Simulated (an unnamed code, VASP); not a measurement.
## HfN: VASP beside the unnamed code

Aim: how closely do two programs agree when they are given the same cell, functional and k mesh? The cell is taken from a series of runs on this material, whose earlier steps may have relaxed, scaled, displaced or heated it; both programs get it as it stands.

Main program and level: unnamed code; plane waves, with VASP 6.6.1 beside it; PBEsol.

## Step 1: The starting structure

Symmetry: Immm, No. 71, orthorhombic system. The conventional cell has a = 3.151 Å, b = 3.199 Å, c = 4.505 Å, α = 90.00°, β = 90.00°, γ = 90.00°. N has 6 Hf at 2.25 Å nearest. Nearest to Hf lie 6 N at 2.25 Å. Farther neighbours and most contacts between anions are not listed.

## Step 2: unnamed code: zone-centre phonons, PBEsol

The unnamed code runs on its PAW soft_1 files.

Second derivatives magnify differences that forces hide, and they need a tight electronic threshold.

Contents of input.yaml:

```yaml
crystal:
  lattice:
    - [-0.0167468358, 2.2450531859, 2.2526667438]
    - [2.2450531859, -0.0167468358, 2.2526667438]
    - [2.2283063501, 2.2283063501, 0.0]
  atoms:
    - { symbol: "N", position: [0.5, 0.5, 0.5] }
    - { symbol: Hf, position: [0.0, 0.0, 0.0] }
kpoints:
  mp_grid: { grid: [16, 16, 16] }
hamiltonian:
  xc: pbesol
  pseudopotentials: { kind: paw, paw: { folder: soft_1 }, xc_functional: pbe }
scf:
  occupations: { method: methfessel_paxton, width: 0.2 }
output:
  eigenvalues: true
phonons:
  method: dfpt
```

The run is started by

```
$ dft run input.yaml --threads 4 --pin off --max-ram 10240MiB --backend cpu --events-out ev --progress --plain --runs-dir out
```

Numbers of over 12 decimals in the logs are rounded to 6 here.

Output:

```text
zone centre: on kpoints.mp_grid the ground state, and the responses unless they are solved on pairs of k-points, stand on 1098 of the mesh's 4096 k-points, reduced under 4 symmetry operations, with k and −k counted as one. Each operation leaves every solved displacement unchanged or reverses it
Engine: dft, x86_64-unknown-linux-gnu
Pseudopotentials: kind: paw
Pseudopotential: N, paw, valence charge 5, recommended cutoff 420 eV (normal), soft_1/N.paw
Pseudopotential: Hf, paw, valence charge 26, recommended cutoff 420 eV (normal), soft_1/Hf.paw
Functional definition: PBEsol
  exchange = pbesol_x
  correlation = pbesol_c
Crystal: 2 atoms, lattice volume = 22.707 Å³
Basis set: ecut = 420 eV, 451 PW (Γ), exchange–correlation on 48×48×48 points (8 copies of the dense FFT grid, shifted against one another)
Bands: 20, of which v1, the nominal top of the filled ones, is band 16 counted from 1 (15 counted from 0)
Symmetry: 8 space group operations
k-points: 1098 of 4096 (irreducible under 4 space group operations)
Non-local potential: N, projectors of the file, l = 0: 2, l = 1: 2, l = 2: 1
Non-local potential: Hf, projectors of the file, l = 0: 3, l = 1: 2, l = 2: 2, l = 3: 3
PAW form: soft (Blöchl's): semilocal exchange-correlation on the pseudo side does not see the compensation charge
PAW frozen core: N, regenerated for the run's functional, and the local potential with it (the file was generated under x = pbe(κ = 0.804, μ = 0.219515), c = pbe(β = 0.066725))
PAW frozen core: Hf, regenerated for the run's functional, and the local potential with it (the file was generated under x = pbe(κ = 0.804, μ = 0.219515), c = pbe(β = 0.066725))
PAW one-centre angular grid: N, 110 points (default); XC on 64 Gauss nodes
PAW one-centre angular grid: Hf, 590 points (default); XC on 64 Gauss nodes
Initial density: superposition of atomic densities (chi_scale 0.1, normalization cell, long waves kept (reshape's long-wave potential 0.00 eV rms))
Initial wavefunctions: pseudopotential atomic-orbital guess
Functional: x = pbesol(κ = 0.804, μ = 0.123457), c = pbesol(β = 0.046)
SCF iter   1: F=—  HF=-15981.048904 eV  |F-HF|=—  |Δ(HF+E_count)|=         —  Δρ=4.68e-2  dr2=2.58e-1  ethr=3.10e-3  ⟨swp⟩=4.8  Hψ=94353  notcnv=0
preconditioner: auto → Kerker (q_TF=auto, 2.874 Å⁻¹)  [metal: Δε(μ)=0.015 eV  Ē_g=19.107 eV  σ=0.200 eV  W_gap=0.06  n_scr=14 (ndim 8)  ℏωp=42.0 eV  f_vac=0.000  D(μ)=0.56/eV (n_scr^D=0)]
SCF iter   2: F=—  HF=-15981.029452 eV  |F-HF|=—  |Δ(HF+E_count)|=   1.95e-2  S|Δr|=    0.00e0  Δρ=2.86e-2  dr2=7.92e-2  ethr=8.31e-4  ⟨swp⟩=1.2  Hψ=31005  notcnv=0
SCF iter   3: F=—  HF=-15981.021812 eV  |F-HF|=—  |Δ(HF+E_count)|=   7.64e-3  S|Δr|=    0.00e0  Δρ=5.84e-3  dr2=7.58e-3  ethr=2.56e-4  ⟨swp⟩=1.0  Hψ=21703  notcnv=0
SCF iter   4: F=—  HF=-15981.020455 eV  |F-HF|=—  |Δ(HF+E_count)|=   1.36e-3  S|Δr|=    0.00e0  Δρ=1.49e-3  dr2=2.89e-4  ethr=2.45e-5  ⟨swp⟩=2.5  Hψ=31118  notcnv=0
SCF iter   5: F=—  HF=-15981.020587 eV  |F-HF|=—  |Δ(HF+E_count)|=   1.32e-4  S|Δr|=    0.00e0  Δρ=9.56e-4  dr2=1.27e-4  ethr=9.31e-7  ⟨swp⟩=2.3  Hψ=39955  notcnv=0
SCF iter   6: F=—  HF=-15981.020453 eV  |F-HF|=—  |Δ(HF+E_count)|=   1.34e-4  S|Δr|=    0.00e0  Δρ=2.41e-4  dr2=7.38e-6  ethr=4.08e-7  ⟨swp⟩=2.3  Hψ=39360  notcnv=0
SCF iter   7: F=—  HF=-15981.020451 eV  |F-HF|=—  |Δ(HF+E_count)|=   2.05e-6  S|Δr|=    0.00e0  Δρ=4.22e-5  dr2=2.83e-7  ethr=2.38e-8  ⟨swp⟩=2.2  Hψ=32106  notcnv=0
SCF iter   8: F=—  HF=-15981.020452 eV  |F-HF|=—  |Δ(HF+E_count)|=   1.29e-6  S|Δr|=    0.00e0  Δρ=1.15e-5  dr2=3.07e-8  ethr=9.14e-10  ⟨swp⟩=2.9  Hψ=37692  notcnv=0
SCF iter   9: F=—  HF=-15981.020452 eV  |F-HF|=—  |Δ(HF+E_count)|=   1.24e-8  S|Δr|=    0.00e0  Δρ=2.56e-6  dr2=8.64e-10  ethr=9.91e-11  ⟨swp⟩=2.3  Hψ=38404  notcnv=0
SCF iter  10: F=—  HF=-15981.020452 eV  |F-HF|=—  |Δ(HF+E_count)|=  3.64e-11  S|Δr|=    0.00e0  Δρ=4.18e-7  dr2=3.53e-11  ethr=2.79e-12  ⟨swp⟩=2.3  Hψ=40168  notcnv=1
SCF iter  11: F=-15981.020452 eV  HF=-15981.020452 eV  |F-HF|=3.64e-12  |Δ(HF+E_count)|=  7.28e-12  S|Δr|=    0.00e0  Δρ=6.71e-8  dr2=1.26e-12  ethr=1.00e-12  ⟨swp⟩=8.2  Hψ=127484  notcnv=0
the search or the solves at the SCF's close seem to have found levels that the self-consistency loop had missed (the run counts 1). By its estimate they hold under 1e-12 electrons; where the run keeps them, the occupations were computed again with them
SCF 1 converged in 11 iterations: F = -15981.020452 eV  dr2 = 1.26e-12
  greatest PAW one-centre occupation: 0.998 electrons in one spin orbital (limit 2), on the Hf atom at site 1 (counted from 0), in its partial waves of l = 0
DFPT response loops at Γ: preconditioner auto → Kerker (q_TF=auto, 2.874 Å⁻¹) (partly filled bands, converged f_vac=0.000); β = 1.00, the filter's whole step (`scf.mixing.beta` (0.50) is not read by the response loops under this deck's `scf.mixing.preconditioner`; to damp them name `kerker` or `kerker_dos`, under which they read `scf.mixing.beta`, and type it under 1.00, their step now; both keys bind the ground state too); Broyden in place of MSR1
SCF converged after 11 iterations
Stability not checked: this state was not tested for a lower state beside it, because cold or Methfessel-Paxton smearing, or corrected tetrahedra, fill the levels in a way that the test cannot read (fill_not_monotonic; see scf.lower_state_search)
Free energy (F): -15981.020452 eV
Harris-Foulkes:  -15981.020452 eV  (|F-HF|=3.64e-12)
Internal energy: -15981.020440 eV  (E = F + TS)
E sigma→0 (E₀):  -15981.020449 eV
Entropy (-TS):   -0.000013 eV (-0.006 meV/atom)
Fermi energy:    22.351453 eV
--- Per-component energies (eV) ---
  E_band       = 136.731446
  E_kinetic    = 539.961901
  E_local      = -5905.626154  (includes V_loc(G=0)·N_el)
  E_nonlocal   = 102.990499
  E_hartree    = 2908.204868
  E_xc         = -325.157746
  E_vxc        = -331.977130  (∫ρ·V_xc dr)
  E_paw        = -7701.047818  (= ΣΔE_a)
  E_vpaw       = -85.028340  (= ΣTr[D̂ρ^β])
  E_aug_tail   = 0.001006  (compensation charges beyond the density's cutoff)
  E_ewald      = -5601.626151
  E_core_change = 1.279155  (= ΣΔE_core)
  E_smearing   = -0.000013  (= −TS)
  E_closure    = -0.000000  (closes the sum)
  Σ components = -15981.020452   (vs F -15981.020452, Δ=0.00e0)
--- Band table (eV; the first three rows and the last of 1098) ---
  k-point 0: bands = [... 12 lower, 19.4108, 19.4298, 19.4890, 21.8396, 21.9097, 22.0795, 24.2090, 24.3352]
  k-point 1: bands = [... 12 lower, 19.0493, 19.1509, 19.1997, 21.9832, 22.0415, 22.1966, 24.5146, 24.6584]
  k-point 2: bands = [... 12 lower, 18.1216, 18.5565, 18.6133, 22.2957, 22.3545, 22.5002, 25.2856, 25.4768]
  k-point 1097: bands = [... 12 lower, 16.9108, 18.4240, 18.6936, 18.8069, 26.4993, 27.9854, 27.9948, 28.1085]
--- Phonons (Γ-DFPT): 4 representative perturbations + reference, on 1098 of 4096 k-points (Σ response iterations 12) ---
  k mesh reduced under 4 symmetry operations, with k and −k counted as one. Each operation leaves every solved displacement unchanged or reverses it
  ASR residual: 2.495e-5 → 0.000e0 eV/Å²; symmetrization residual: 2.142e-6 eV/Å²
  ASR residual per site (eV/Å²): 1.51e-5 2.50e-5
  Γ frequencies (cm⁻¹): 0.00 0.00 0.00 499.15 508.28 511.54
  non-analytic LO–TO correction: not included (Born effective charges unavailable; polar crystals: no LO–TO splitting at Γ)
```

It took 38 s on 4 threads of AMD EPYC 9R14 (Zen 4), shared host; peak memory 1.8 GiB.

(Part 1 of 2 ends here.)

[Lines on the potential files, build, host, timing and source positions are cut from VASP's logs without a mark.]

[Logs are printed without paths, hosts, clocks, repeated set-up lines and the standing remarks that a program may print on its own settings, such as how far it seeks lower states.]

[Hosts, paths, dates, database ids (printed as entryN), source tags and the programs' standing remarks are cut or masked in the printed files.]

[VASP runs that did not converge can be left out without a line of their own.]
